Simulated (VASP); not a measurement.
# CoSi: structure and properties in VASP

How well does PBE + D3(BJ) + U reproduce what experiment finds for CoSi? The cell is relaxed first, and properties follow on it. The steps: full relaxation (PBE + D3(BJ) + U), second relaxation, density, ELF and potential (PBE + D3(BJ) + U), bands along the symmetry lines (PBE + D3(BJ) + U), total and projected DOS (PBE + D3(BJ) + U), field gradients at the nuclei (PBE + D3(BJ) + U) and total energy, forces and stress (PBE + D3(BJ) + U) with a changed input. The start is a cell from a database of measured crystal structures.

Method: PBE with D3(BJ), DFT+U (Co d 5 eV), spin-polarised from a ferromagnetic start; plane waves and PAW (Co, Si), in VASP 6.6.1.

Experimental background.

“Near coincidence of metal-insulator transition and quantum critical fluctuations: Electronic ground state and magnetic order in Fe1-xCoxSi” (2023, arxiv:2303.13999) reports for CoSi, cubic B20, by powder x-ray diffraction, Rietveld (ground Czochralski single crystal, 300 K): lattice constant a (cubic lattice parameter a) 4.4423 ± 0.0005 Å [room-temperature value].

The database entry behind the starting cell differs from later determinations by our own check (0.1 to 0.3 % short, probably kX units), so it need not match the best structure at ambient conditions.

### Step 1. Set-up

Before any relaxation, the start is as follows. The structure is cubic, space group P2_13 (No. 198). The conventional cell has a = 4.438 Å, b = 4.438 Å, c = 4.438 Å, α = 90.00°, β = 90.00°, γ = 90.00°. Nearest to Co lie 7 Si at 2.28 to 2.47 Å. Si has 7 Co at 2.28 to 2.47 Å nearest. Farther neighbours are not listed.

Coordinates:

```cif
data_structure
_symmetry_space_group_name_H-M 'P2_13'
_symmetry_Int_Tables_number 198
_cell_length_a 4.4380
_cell_length_b 4.4380
_cell_length_c 4.4380
_cell_angle_alpha 90.000
_cell_angle_beta 90.000
_cell_angle_gamma 90.000
_cell_volume 87.41
loop_
_atom_site_label
_atom_site_type_symbol
_atom_site_symmetry_multiplicity
_atom_site_Wyckoff_symbol
_atom_site_fract_x
_atom_site_fract_y
_atom_site_fract_z
_atom_site_occupancy
Co1 Co 4 a 0.14000 0.14000 0.14000 1
Si1 Si 4 a 0.84300 0.84300 0.84300 1
```

### Step 2. Full relaxation (PBE + D3(BJ) + U)

Properties are meant for the cell that this level of theory prefers, so cell and atoms are relaxed first (ISIF = 3) until forces and stress are small; EDIFFG sets the threshold. PBE, the usual starting point, adds the gradient of the density. A dispersion term adds the long-range attraction that semilocal functionals lack. D3 with Becke-Johnson damping keeps a finite attraction at short range. A Hubbard U penalises fractional filling of the localised shell, which semilocal functionals favour.

File INCAR:

```
SYSTEM = CoSi
PREC = Accurate
ENCUT = 400
EDIFF = 1E-06
NELM = 100
ISMEAR = 0
SIGMA = 0.05
LREAL = .FALSE.
ALGO = Normal
GGA = PE
IVDW = 12
NBANDS = 43
ISPIN = 2
MAGMOM = 2 2 2 2 0 0 0 0
LDAU = .TRUE.
LDAUTYPE = 2
LDAUL = 2 -1
LDAUU = 5 0
LDAUJ = 0 0
LDAUPRINT = 1
LASPH = .TRUE.
LMAXMIX = 4
LORBIT = 11
LWAVE = .FALSE.
LCHARG = .FALSE.
KPAR = 4
IBRION = 2
NSW = 60
ISIF = 3
EDIFFG = -0.01
```

File POSCAR:

```
CoSi
1.0
    4.4380000000      0.0000000000      0.0000000000
    0.0000000000      4.4380000000      0.0000000000
    0.0000000000      0.0000000000      4.4380000000
Co Si
4 4
Direct
    0.1400000000      0.1400000000      0.1400000000
    0.3600000000      0.8600000000      0.6400000000
    0.6400000000      0.3600000000      0.8600000000
    0.8600000000      0.6400000000      0.3600000000
    0.8430000000      0.8430000000      0.8430000000
    0.6570000000      0.1570000000      0.3430000000
    0.3430000000      0.6570000000      0.1570000000
    0.1570000000      0.3430000000      0.6570000000
```

File KPOINTS:

```
Automatic mesh
0
Gamma
5 5 5
0 0 0
```

The projector-augmented-wave data sets are Co and Si (PBE family, release 64).

The run is started by

```console
> mpirun -np 4 vasp_std
```

The program printed:

```text
[banner, memory and clock lines left out]
running    4 mpi-ranks, on    1 nodes
 distrk:  each k-point on    1 cores,    4 groups
 distr:  one band on    1 cores,    1 groups

 POSCAR found type information on POSCAR CoSi
 POSCAR found :  2 types and       8 ions
 LDA part: xc-table for (Slater+PW92), standard interpolation
 POSCAR, INCAR and KPOINTS ok, starting setup
 FFT: planning ... GRIDC
 FFT: planning ... GRID_SOFT
 FFT: planning ... GRID
 WAVECAR not read
 entering main loop
       N       E                     dE             d eps       ncg     rms          rms(c)
DAV:   1     0.329849603857E+03    0.32985E+03   -0.18043E+04  1892   0.115E+03
DAV:   2    -0.114932937236E+02   -0.34134E+03   -0.31790E+03  1892   0.283E+02
DAV:   3    -0.386883454935E+02   -0.27195E+02   -0.25717E+02  2114   0.968E+01
DAV:   4    -0.394077271234E+02   -0.71938E+00   -0.71505E+00  2205   0.152E+01
DAV:   5    -0.394298807121E+02   -0.22154E-01   -0.22144E-01  2343   0.240E+00    0.278E+01
DAV:   6    -0.433320296887E+02   -0.39021E+01   -0.40046E+01  2238   0.942E+01    0.213E+01
DAV:   7    -0.374233768729E+02    0.59087E+01   -0.19761E+01  2168   0.682E+01    0.781E+00
DAV:   8    -0.377087074951E+02   -0.28533E+00   -0.12385E+00  2714   0.917E+00    0.561E+00
DAV:   9    -0.378055691781E+02   -0.96862E-01   -0.19039E-01  2586   0.479E+00    0.239E+00
DAV:  10    -0.378705223269E+02   -0.64953E-01   -0.67888E-02  2815   0.284E+00    0.100E+00
DAV:  11    -0.379088082135E+02   -0.38286E-01   -0.35212E-02  2921   0.169E+00    0.462E-01
DAV:  12    -0.379220802720E+02   -0.13272E-01   -0.16177E-02  2625   0.107E+00    0.208E-01
DAV:  13    -0.379249733842E+02   -0.28931E-02   -0.55101E-03  2551   0.591E-01    0.896E-02
DAV:  14    -0.379255022048E+02   -0.52882E-03   -0.12486E-03  2382   0.285E-01    0.525E-02
DAV:  15    -0.379257125669E+02   -0.21036E-03   -0.28014E-04  2529   0.156E-01    0.309E-02
DAV:  16    -0.379258221515E+02   -0.10958E-03   -0.10562E-04  2557   0.926E-02    0.208E-02
DAV:  17    -0.379259003577E+02   -0.78206E-04   -0.55953E-05  2652   0.812E-02    0.171E-02
DAV:  18    -0.379259986090E+02   -0.98251E-04   -0.12311E-04  2863   0.194E-01    0.101E-02
DAV:  19    -0.379260136542E+02   -0.15045E-04   -0.71106E-05  2271   0.500E-02    0.526E-03
DAV:  20    -0.379260165851E+02   -0.29309E-05   -0.63093E-06  1972   0.287E-02    0.256E-03
DAV:  21    -0.379260172223E+02   -0.63721E-06   -0.45200E-06  1587   0.143E-02
   1 F= -.41842747E+02 E0= -.41841964E+02  d E =-.418427E+02  mag=     4.0001
 curvature:   0.00 expect dE= 0.000E+00 dE for cont linesearch  0.000E+00
 trial: gam= 0.00000 g(F)=  0.254E-02 g(S)=  0.133E+00 ort = 0.000E+00 (trialstep = 0.100E+01)
 search vector abs. value=  0.135E+00
 bond charge predicted
       N       E                     dE             d eps       ncg     rms          rms(c)
DAV:   1    -0.390855585474E+02   -0.11595E+01   -0.15143E+01  2081   0.457E+01    0.109E+01
DAV:   2    -0.390505226713E+02    0.35036E-01   -0.98898E+00  2165   0.516E+01    0.906E+00
DAV:   3    -0.377652286542E+02    0.12853E+01   -0.33590E+00  2150   0.310E+01    0.232E+00
DAV:   4    -0.377530101920E+02    0.12218E-01   -0.15537E-01  2158   0.208E+00    0.130E+00
DAV:   5    -0.377288812857E+02    0.24129E-01   -0.16923E-02  2828   0.182E+00    0.343E-01
DAV:   6    -0.377286921163E+02    0.18917E-03   -0.41441E-03  2510   0.466E-01    0.165E-01
DAV:   7    -0.377288810392E+02   -0.18892E-03   -0.48474E-04  2172   0.212E-01    0.666E-02
DAV:   8    -0.377289654780E+02   -0.84439E-04   -0.98574E-05  2489   0.853E-02    0.289E-02
DAV:   9    -0.377289815974E+02   -0.16119E-04   -0.29113E-05  2228   0.415E-02    0.154E-02
DAV:  10    -0.377289955537E+02   -0.13956E-04   -0.11778E-05  2349   0.432E-02    0.899E-03
DAV:  11    -0.377290040492E+02   -0.84955E-05   -0.92969E-06  2226   0.313E-02    0.572E-03
DAV:  12    -0.377290107466E+02   -0.66974E-05   -0.35343E-06  1896   0.312E-02    0.458E-03
DAV:  13    -0.377290136078E+02   -0.28611E-05   -0.75806E-06  1936   0.231E-02    0.245E-03
DAV:  14    -0.377290140980E+02   -0.49022E-06   -0.20191E-06  1384   0.121E-02
   2 F= -.41851108E+02 E0= -.41850335E+02  d E =-.836072E-02  mag=     4.0000
[...]
3 F= -.41880186E+02 E0= -.41879428E+02  d E =-.374391E-01  mag=     4.0000
[...]
4 F= -.41880960E+02 E0= -.41880203E+02  d E =-.773397E-03  mag=     4.0000
[...]
5 F= -.41881097E+02 E0= -.41880341E+02  d E =-.910281E-03  mag=     4.0000
 curvature:  -0.75 expect dE=-0.429E-04 dE for cont linesearch -0.135E-10
 trial: gam= 0.05393 g(F)=  0.474E-04 g(S)=  0.101E-04 ort = 0.150E-06 (trialstep = 0.102E+01)
 search vector abs. value=  0.612E-04
 bond charge predicted
       N       E                     dE             d eps       ncg     rms          rms(c)
DAV:   1    -0.378540906245E+02    0.16882E-02   -0.11365E-02  2139   0.584E-01    0.971E-02
DAV:   2    -0.378541210167E+02   -0.30392E-04   -0.97925E-04  2205   0.458E-01    0.809E-02
DAV:   3    -0.378540273872E+02    0.93629E-04   -0.28503E-04  2149   0.272E-01    0.233E-02
DAV:   4    -0.378540279684E+02   -0.58124E-06   -0.22160E-05  2194   0.271E-02    0.130E-02
DAV:   5    -0.378540273076E+02    0.66077E-06   -0.91170E-07  1060   0.172E-02
   6 F= -.41881132E+02 E0= -.41880376E+02  d E =-.354791E-04  mag=     4.0000
 trial-energy change:   -0.000035  1 .order   -0.000033   -0.000059   -0.000007
 step:   1.1631(harm=  1.1631)  dis= 0.00052  next Energy=   -41.881130 (dE=-0.335E-04)
 reached required accuracy - stopping structural energy minimisation
```

The job ended after 93 s (4 MPI ranks of Intel Xeon Platinum 8259CL at 2.50GHz (Skylake/Cascade Lake), shared host; peak memory 0.89 GiB; 6.1 min of CPU time).

Lines that name or quote the potential files are left out of all logs, and their timing lines are given in words.

(Continued in part 2 of 8.)

[Lines on the potential files, build, host, timing and source positions are cut from VASP's logs without a mark.]

[Logs are printed without paths, hosts, clocks, repeated set-up lines and the standing remarks that a program may print on its own settings, such as how far it seeks lower states.]

[Hosts, paths, dates, database ids (printed as entryN), source tags and the programs' standing remarks are cut or masked in the printed files.]

[A measured line is paired with the nearest computed mode of its activity, which favours agreement.]

[In band tables of VASP the shares of atoms and orbitals are scaled to a sum of 1 inside the atoms' spheres.]
